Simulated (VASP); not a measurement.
# Zn4HS4F in VASP: single point with PBEsol

Aim: the single point of Zn4HS4F with PBEsol.

All numbers are computed with VASP 6.6.1; they aren't measurements. Logs are shortened: lines on timing, memory, paths and dates and some standing lists are left out, and cuts for length are marked.

## Step 1: The cell of the first run

The cell holds a slab with vacuum, 10 atoms: a = 3.788 Å, b = 5.357 Å, c = 25.231 Å, α = 90.00°, β = 90.00°, γ = 90.00°.

## Step 2: Single point, PBEsol

INCAR

```
PREC     = Accurate       # precision mode
ENCUT    = 910            # plane-wave cutoff, eV
EDIFF    = 1E-6           # SCF threshold, eV
ISMEAR   = 0              # smearing method
SIGMA    = 0.05           # smearing width, eV
LREAL    = F              # projectors in reciprocal space
LASPH    = T              # aspherical terms in the spheres
NELM     = 120            # most SCF steps
ALGO     = Normal         # electronic algorithm
ISIF     = 2              # what is computed and relaxed
LWAVE    = F              # write WAVECAR
LCHARG   = F              # write CHGCAR
LDIPOL   = T            
IDIPOL   = 3            
DIPOL    = 0.5 0.5 0.486
GGA      = PS             # functional
NBANDS   = 51             # bands
GGA_COMPAT= F            
NELMDL   = -8
```

KPOINTS

```
regular mesh
0
Gamma
  7 5 1
```

POSCAR

```
Zn4HS4F
1.0
    3.7876303070      0.0000000000      0.0000000000
    0.0000000000      5.3565181495      0.0000000000
    0.0000000000      0.0000000000     25.2314454606
Zn S F H
4 4 1 1
Direct
    0.5000000000      0.5000000000      0.3368812149
    0.0000000000      0.0000000000      0.4119389501
    0.5018606785      0.4981896003      0.4890019916
    0.0020869173     -0.0556139980      0.5484232910
    0.0000000000      0.2500000000      0.3368812149
    0.5000000000      0.7500000000      0.4119389501
    0.0012191851      0.2518458477      0.4871235038
    0.4977910237      0.7288987818      0.5660978981
    0.8870121347      1.0928292920      0.6347261952
    0.6972500826      0.9753266718      0.6320727876
```

Potentials or basis: VASP PAW PBE potentials, release 64 (Zn, S, F_h, H_h).

The run is started by

```console
$ cat potpaw_PBE.64/Zn/POTCAR potpaw_PBE.64/S/POTCAR potpaw_PBE.64/F_h/POTCAR potpaw_PBE.64/H_h/POTCAR > POTCAR
$ mpirun -np 1 vasp_std > vasp.out
```

OUTCAR:

```text
PREC = Accurate
   ENCUT = 910
   EDIFF = 1E-6
   ISMEAR = 0
   LREAL = F
   LASPH = T
   NELM = 120
   ISIF = 2
   GGA = PS
   NELMDL = -8

 ion  position               nearest neighbor table
   1  0.500  0.500  0.337-   6 2.32   5 2.32   5 2.32
   2  0.000  0.000  0.412-   5 2.32   6 2.32   6 2.32   7 2.33
   3  0.502  0.498  0.489-   8 2.30   7 2.31   7 2.31   6 2.37
   4  0.002  0.944  0.548-   8 2.25   7 2.26   8 2.28
   5  0.000  0.250  0.337-   2 2.32   1 2.32   1 2.32
   6  0.500  0.750  0.412-   1 2.32   2 2.32   2 2.32   3 2.37
   7  0.001  0.252  0.487-   4 2.26   3 2.31   3 2.31   2 2.33
   8  0.498  0.729  0.566-   4 2.25   4 2.28   3 2.30
   9  0.887  0.093  0.635-  10 0.96
  10  0.697  0.975  0.632-   9 0.96

  LATTYP: Found a simple orthorhombic cell.
 ALAT       =     3.7876303070
 B/A-ratio  =     1.4142135624
 C/A-ratio  =     6.6615385915

  Lattice vectors:

 A1 = (   3.7876303070,   0.0000000000,   0.0000000000)
 A2 = (   0.0000000000,   5.3565181495,   0.0000000000)
 A3 = (   0.0000000000,   0.0000000000,  25.2314454606)

Analysis of symmetry for initial positions (statically):
=====================================================================
 Subroutine PRICEL returns:
 Original cell was already a primitive cell.

 Routine SETGRP: Setting up the symmetry group for a
 simple orthorhombic supercell.

 Subroutine GETGRP returns: Found  1 space group operations
 (whereof  1 operations were pure point group operations)
 out of a pool of  8 trial point group operations.

The static configuration has the point symmetry C_1 .

Analysis of symmetry for dynamics (positions and initial velocities):
=====================================================================
 Subroutine PRICEL returns:
 Original cell was already a primitive cell.

 Routine SETGRP: Setting up the symmetry group for a
 simple orthorhombic supercell.

 Subroutine GETGRP returns: Found  1 space group operations
 (whereof  1 operations were pure point group operations)
 out of a pool of  8 trial point group operations.

The dynamic configuration has the point symmetry C_1 .

 Subroutine INISYM returns: Found  1 space group operations
 (whereof  1 operations are pure point group operations),
 and found     1 'primitive' translations

----------------------------------------------------------------------------------------

[... 115 lines left out ...]
   EFERMI =   0.00;   METHOD = LEGACY
   ISMEAR =     0;   SIGMA  =   0.05  broadening in eV -4-tet -1-fermi 0-gaus
   EFERMI_NEDOS =   21; number of points for ismear=-14 and -15
   IALGO  =     38    algorithm
   IMIX   =      4    mixing-type and parameters
     AMIX     =   0.40;   BMIX     =  1.00
     AMIX_MAG =   1.60;   BMIX_MAG =  1.00
  volume/ion in A,a.u.               =      51.19       345.45
  Fermi-wavevector in a.u.,A,eV,Ry     =   0.881808  1.666376 10.579692  0.777585
  Thomas-Fermi vector in A             =   2.002354
   LORBIT       =      0    0 simple, 1 ext, 2 COOP (PROOUT), +10 PAW based schemes
   GGA     = PS    functional components
   LHFCALC =     F    Hartree Fock is set to
   AEXX    =    0.0000 exact exchange contribution
   IVDW    =     0    specifies the selected vdW correction
   LEPSILON=     F    determine dielectric tensor
   LRPA    =     F    only Hartree local field effects (RPA)
 non-spin polarized calculation
 Gauss-broadening in eV      SIGMA  =   0.05
  energy-cutoff  :      910.00
  volume of cell :      511.91
 maximum number of plane-waves:     31972
 NGX is ok and might be reduce to    40
   NGX = 19   NGY = 27   NGZ =125

 dipolmoment           0.000000      0.000000     -0.000045 electrons x Angstroem

 number of electron      80.0000011 magnetization

 dipolmoment           0.000000      0.000000      0.062322 electrons x Angstroem

 Free energy of the ion-electron system (eV)
  ---------------------------------------------------
  ext. energy  EPLUGINS =         0.00000000
  ---------------------------------------------------
  free energy    TOTEN  =       -36.78396158 eV

  energy without entropy =      -36.78396158  energy(sigma->0) =      -36.78396158

 E-fermi :  -2.9222     XC(G=0):  -3.8256

 val. band max:       -3.1471865262   @ k =   0.0000   0.0000   0.0000
 cond. band min:      -1.3130691332   @ k =   0.0000   0.0000   0.0000
 fundamental gap:      1.8341173930
 Fermi energy:        -2.9222362112

 k-point     1 :       0.0000    0.0000    0.0000
  band No.  band energies     occupation
      1     -27.8278      2.00000
      2     -16.2343      2.00000
      3     -15.5597      2.00000
      4     -15.0602      2.00000
      5     -14.7252      2.00000
      6     -11.2662      2.00000
[... 961 lines left out ...]
     50       3.9961      0.00000
     51       4.2894      0.00000

------------------------ aborting loop because EDIFF is reached ----------------------------------------

 vacuum level on the upper side and lower side of the slab       (xc-potential included)         0.084        -0.471

  FORCE on cell =-STRESS in cart. coord.  units (eV):
  Direction    XX          YY          ZZ          XY          YZ          ZX
  --------------------------------------------------------------------------------------
  -------------------------------------------------------------------------------------
  Total       -1.0340909     -1.2450146     -0.5232789     -0.0475476      1.0373043     -0.0137120
  in kB       -3.2365104     -3.8966620     -1.6377648     -0.1488150      3.2465677     -0.0429161
  external PRESSURE =      -2.9236457 kB  Pullay stress =       0.0000000 kB

 VOLUME and BASIS-vectors are now :
 -----------------------------------------------------------------------------
  energy-cutoff  :      910.00
  volume of cell :      511.91
      direct lattice vectors                 reciprocal lattice vectors
     3.787630307  0.000000000  0.000000000     0.264017319  0.000000000  0.000000000
     0.000000000  5.356518150  0.000000000     0.000000000  0.186688437  0.000000000
     0.000000000  0.000000000 25.231445461     0.000000000  0.000000000  0.039633084

 POSITION                                       TOTAL-FORCE (eV/Angst)
 -----------------------------------------------------------------------------------
      1.89382      2.67826      8.50000         0.000231     -1.208275      1.172829
      0.00000      0.00000     10.39382        -0.000458      0.269361     -0.120173
      1.90086      2.66856     12.33823        -0.002056      0.008127     -0.005179
      0.00790      5.05862     13.83751        -0.004262     -0.009457     -0.005862
      0.00000      1.33913      8.50000         0.000206      0.671686     -0.886843
      1.89382      4.01739     10.39382         0.003904      0.259380     -0.192782
      0.00462      1.34902     12.29083         0.000498      0.007799      0.001614
      1.88545      3.90436     14.28347         0.003605     -0.007917      0.024350
      3.35967      0.49724     16.01506         0.009031      0.015612      0.011850
      2.64093      5.22436     15.94811        -0.010700     -0.006316      0.000196
 -----------------------------------------------------------------------------------
    total drift:                               -0.000452      0.000407     -0.000597

  FREE ENERGIE OF THE ION-ELECTRON SYSTEM (eV)
  ---------------------------------------------------
  free  energy   TOTEN  =       -36.7839615825 eV

  energy  without entropy=      -36.7839615825  energy(sigma->0) =      -36.78396158

 vacuum level on the upper side and lower side of the slab         2.612         2.053
```

OSZICAR:

```text
N       E                     dE             d eps       ncg     rms          rms(c)
DAV:   1     0.760230191766E+03    0.76023E+03   -0.42873E+04  1836   0.207E+03
DAV:   2     0.113889899973E+03   -0.64634E+03   -0.61460E+03  2132   0.401E+02
DAV:   3    -0.282171388628E+02   -0.14211E+03   -0.13870E+03  2559   0.164E+02
[... 21 lines left out ...]
DAV:  25    -0.367839526590E+02   -0.23185E-04   -0.14902E-06  1646   0.152E-02    0.170E-03
DAV:  26    -0.367839546194E+02   -0.19604E-05   -0.22184E-07  1445   0.745E-03    0.958E-04
DAV:  27    -0.367839589379E+02   -0.43186E-05   -0.16990E-07  1274   0.481E-03    0.627E-04
DAV:  28    -0.367839607968E+02   -0.18589E-05   -0.80228E-08  1375   0.278E-03    0.657E-04
DAV:  29    -0.367839615825E+02   -0.78571E-06   -0.31914E-08  1365   0.257E-03
   1 F= -.36783962E+02 E0= -.36783962E+02  d E =-.130541E-11
```

Run time: 34 min. Hardware: 1 thread of Intel Xeon 6975P-C (Granite Rapids), shared host; peak memory 1.6 GiB.

What came out:

```
Free energy            : -36.7840 eV
Largest force          : 1.684 eV/Å
Band gap on the k mesh : 1.83 eV
```

Forces on the atoms (eV/Å):
```
Zn   0.000 -1.208  1.173
Zn   0.000  0.269 -0.120
Zn  -0.002  0.008 -0.005
Zn  -0.004 -0.009 -0.006
S    0.000  0.672 -0.887
S    0.004  0.259 -0.193
S    0.000  0.008  0.002
S    0.004 -0.008  0.024
F    0.009  0.016  0.012
H   -0.011 -0.006  0.000
```

Caveat: the PAW data sets were made with another functional, which shifts forces and pressure a little.
